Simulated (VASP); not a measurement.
# HfOs in VASP: notebook, part 2 of 2

VASP 6.6.1.

## (5) Single point, PBEsol (15.97 Å³/atom)

This run uses another cell than the first one, of 15.97 Å³/atom.

Input file INCAR:

```
SYSTEM = HfOs
ALGO = Normal ; EDIFF = 1E-7
ENCUT = 520 ; GGA = PS
ISIF = 2 ; ISMEAR = -1
LASPH = .TRUE. ; LCHARG = .FALSE.
LREAL = .FALSE. ; LWAVE = .FALSE.
NBANDS = 16 ; NELM = 100
PREC = Accurate ; SIGMA = 0.05
```

Input file KPOINTS:

```
k-points
0
G
  10 10 10
  0 0 0
```

Input file POSCAR:

```
HfOs
1.0
    3.1728794061      0.0000000000      0.0000000000
    0.0000000000      3.1728794061      0.0000000000
    0.0000000000      0.0000000000      3.1728794061
Hf Os
1 1
Direct
    0.0000000000      0.0000000000      0.0000000000
    0.5000000000      0.5000000000      0.5000000000
```

Potentials or basis: VASP PAW PBE potentials, release 64 (Hf_pv, Os).

Run with:

```
$ cat potpaw_PBE.64/Hf_pv/POTCAR potpaw_PBE.64/Os/POTCAR > POTCAR
$ mpirun -np 1 vasp_std > vasp.out
```

OUTCAR:

```text
SYSTEM = HfOs
   EDIFF = 1E-7
   ENCUT = 520
   GGA = PS
   ISIF = 2
   ISMEAR = -1
   LASPH = .TRUE.
   LREAL = .FALSE.
   NELM = 100
   PREC = Accurate

 ion  position               nearest neighbor table
   1  0.000  0.000  0.000-   2 2.75   2 2.75   2 2.75   2 2.75   2 2.75   2 2.75   2 2.75   2 2.75

   2  0.500  0.500  0.500-   1 2.75   1 2.75   1 2.75   1 2.75   1 2.75   1 2.75   1 2.75   1 2.75

  LATTYP: Found a simple cubic cell.
 ALAT       =     3.1728794061

  Lattice vectors:

[... 643 lines left out ...]
------------------------ aborting loop because EDIFF is reached ----------------------------------------

  FORCE on cell =-STRESS in cart. coord.  units (eV):
  Direction    XX          YY          ZZ          XY          YZ          ZX
  --------------------------------------------------------------------------------------
  -------------------------------------------------------------------------------------
  Total        2.2697977      2.2697977      2.2697977      0.0000000      0.0000000     -0.0000000
  in kB      113.8510514    113.8510514    113.8510514      0.0000000      0.0000000     -0.0000000
  external PRESSURE =     113.8510514 kB  Pullay stress =       0.0000000 kB

 VOLUME and BASIS-vectors are now :
 -----------------------------------------------------------------------------
  energy-cutoff  :      520.00
  volume of cell :       31.94
      direct lattice vectors                 reciprocal lattice vectors
     3.172879406  0.000000000  0.000000000     0.315171134  0.000000000  0.000000000
     0.000000000  3.172879406  0.000000000     0.000000000  0.315171134  0.000000000
     0.000000000  0.000000000  3.172879406     0.000000000  0.000000000  0.315171134

 POSITION                                       TOTAL-FORCE (eV/Angst)
 -----------------------------------------------------------------------------------
      0.00000      0.00000      0.00000         0.000000      0.000000      0.000000
      1.58644      1.58644      1.58644         0.000000      0.000000      0.000000
 -----------------------------------------------------------------------------------
    total drift:                                0.000000      0.000000     -0.000000

  FREE ENERGIE OF THE ION-ELECTRON SYSTEM (eV)
  ---------------------------------------------------
  free  energy   TOTEN  =       -24.0973826961 eV

  energy  without entropy=      -24.0957167754  energy(sigma->0) =      -24.09654974
```

OSZICAR:

```text
N       E                     dE             d eps       ncg     rms          rms(c)
DAV:   1     0.729401516002E+02    0.72940E+02   -0.91120E+03  1800   0.107E+03
DAV:   2    -0.219431414911E+02   -0.94883E+02   -0.86936E+02  2176   0.294E+02
DAV:   3    -0.250168174968E+02   -0.30737E+01   -0.30292E+01  2288   0.398E+01
DAV:   4    -0.250412093085E+02   -0.24392E-01   -0.24388E-01  2176   0.427E+00
DAV:   5    -0.250415518730E+02   -0.34256E-03   -0.34256E-03  2296   0.401E-01    0.758E+01
DAV:   6    -0.243537451398E+02    0.68781E+00   -0.97058E-01  2448   0.717E+00    0.402E+01
DAV:   7    -0.241835095540E+02    0.17024E+00   -0.79923E-01  2328   0.651E+00    0.129E+01
DAV:   8    -0.241009373966E+02    0.82572E-01   -0.26133E-01  2336   0.409E+00    0.168E+00
DAV:   9    -0.240974843968E+02    0.34530E-02   -0.23153E-02  2336   0.119E+00    0.106E+00
DAV:  10    -0.240973827327E+02    0.10166E-03   -0.38427E-04  2200   0.159E-01    0.999E-02
DAV:  11    -0.240973852302E+02   -0.24975E-05   -0.17476E-05  2328   0.346E-02    0.191E-01
DAV:  12    -0.240973826902E+02    0.25400E-05   -0.91789E-06  2384   0.226E-02    0.106E-02
DAV:  13    -0.240973826961E+02   -0.59365E-08   -0.46224E-07  2184   0.552E-03
   1 F= -.24097383E+02 E0= -.24096550E+02  d E =-.166592E-02
```

stdout:

```text
POSCAR found type information on POSCAR HfOs
 POSCAR found :  2 types and       2 ions
 scaLAPACK will be used
 -----------------------------------------------------------------------------
|                                                                             |
|                                                                             |
|     You enforced a specific xc type in the INCAR file but a different       |
|     I HOPE YOU KNOW WHAT YOU ARE DOING!                                     |
|                                                                             |
 -----------------------------------------------------------------------------

 LDA part: xc-table for (Slater+PW92), standard interpolation
 POSCAR, INCAR and KPOINTS ok, starting setup
 FFT: planning ... GRIDC
 FFT: planning ... GRID_SOFT
 FFT: planning ... GRID
 WAVECAR not read
 entering main loop
```

Run time: 40 s. Hardware: 1 thread of AMD EPYC 7R13, shared host; peak memory 0.13 GiB.

What came out:

```yaml
Free_energy: -24.0974 eV
Pressure: 11.4 GPa
Band_gap_on_the_k_mesh: zero (bands 9 and 10 overlap by 1.49 eV)
```

Caveat: the pressure is far from zero, so the cell isn’t at rest at this level; the potentials were made for another functional, which shifts forces and pressure; spin-orbit coupling is left out, which moves the levels of the heavy elements.

## (6) Summary

| cell | gap on the mesh (eV) | pressure (GPa) |
| --- | --- | --- |
| a = 3.304, b = 3.304, c = 3.239 Å, 2 atoms | none | -12.6 |
| a = 3.174, b = 3.174, c = 3.239 Å, 2 atoms | none | 5.4 |
| a = 3.207, b = 3.207, c = 3.239 Å, 2 atoms | none | 0.2 |
| a = 3.173 Å, 2 atoms | none | 11.4 |

Alike in all rows: task single point; level PBEsol; potentials or basis VASP PAW PBE potentials, release 64 (Hf_pv, Os); no spin polarisation; k mesh 10 × 10 × 10; cutoff (eV) 520; smearing fermi-dirac 0.05 eV.

Caveats: spin-orbit coupling is left out, which moves the levels of the heavy elements; the pressure is far from zero, so the cell isn’t at rest at this level (at least some runs); the potentials were made for another functional, which shifts forces and pressure (at least some runs); the PAW data sets were made with another functional, which shifts forces and pressure a little (at least some runs).

Absolute energies hang on the potentials; compare differences alone.
